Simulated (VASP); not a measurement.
LaBi:

```
La Bi
1.0
     0.00000    3.28250    3.28250
     3.28250    0.00000    3.28250
     3.28250    3.28250    0.00000
La Bi
1 1
Cartesian
  0.0000 0.0000 0.0000
  3.2825 3.2825 3.2825
```

| Item | Value |
| --- | --- |
| Program | VASP 6.6.1 |
| Task | relaxation of cell and atoms |
| Functional | PBE |
| Potentials or basis | VASP PAW PBE potentials, release 64 (La, Bi_d) |
| Cutoff | 600 eV |
| k mesh | 6 × 6 × 6 |
| Occupations | fermi-dirac, width 0.02 eV |
| Spin | no spin polarisation |

At the start: pressure 2.3 GPa; volume 35.37 Å³/atom.

Task: How do energy, volume and symmetry change on relaxing?

Result: Over 3 steps the energy falls by 10.5 meV/atom and the volume is 36.92 Å³/atom (+4.4 %); space group Fm-3m (No. 225, to 0.05 Å).

The path:
```csv
step,energy change (eV),largest force (eV/Å),pressure (GPa),volume (Å³)
1,0.0000,0.0000,2.27,70.74
2,-0.0120,0.0000,-1.31,75.99
3,-0.0210,0.0000,0.02,73.83
```

Final structure:
```cif
data_structure
_symmetry_space_group_name_H-M 'P 1'
_symmetry_Int_Tables_number 1
_cell_length_a 4.7089
_cell_length_b 4.7089
_cell_length_c 4.7089
_cell_angle_alpha 60.000
_cell_angle_beta 60.000
_cell_angle_gamma 60.000
_cell_volume 73.83
loop_
_atom_site_label
_atom_site_type_symbol
_atom_site_fract_x
_atom_site_fract_y
_atom_site_fract_z
_atom_site_occupancy
La1 La 0.00000 0.00000 0.00000 1
Bi1 Bi 0.50000 0.50000 0.50000 1
```

Time and hardware: the PBE cell relaxation behind this (2 atoms in its input) needed 2.4 min of wall time on one MPI rank of Intel Xeon Platinum 8488C (Sapphire Rapids). Launch command: `mpirun -np 1 vasp_std > vasp.out`. The host was shared with other jobs.
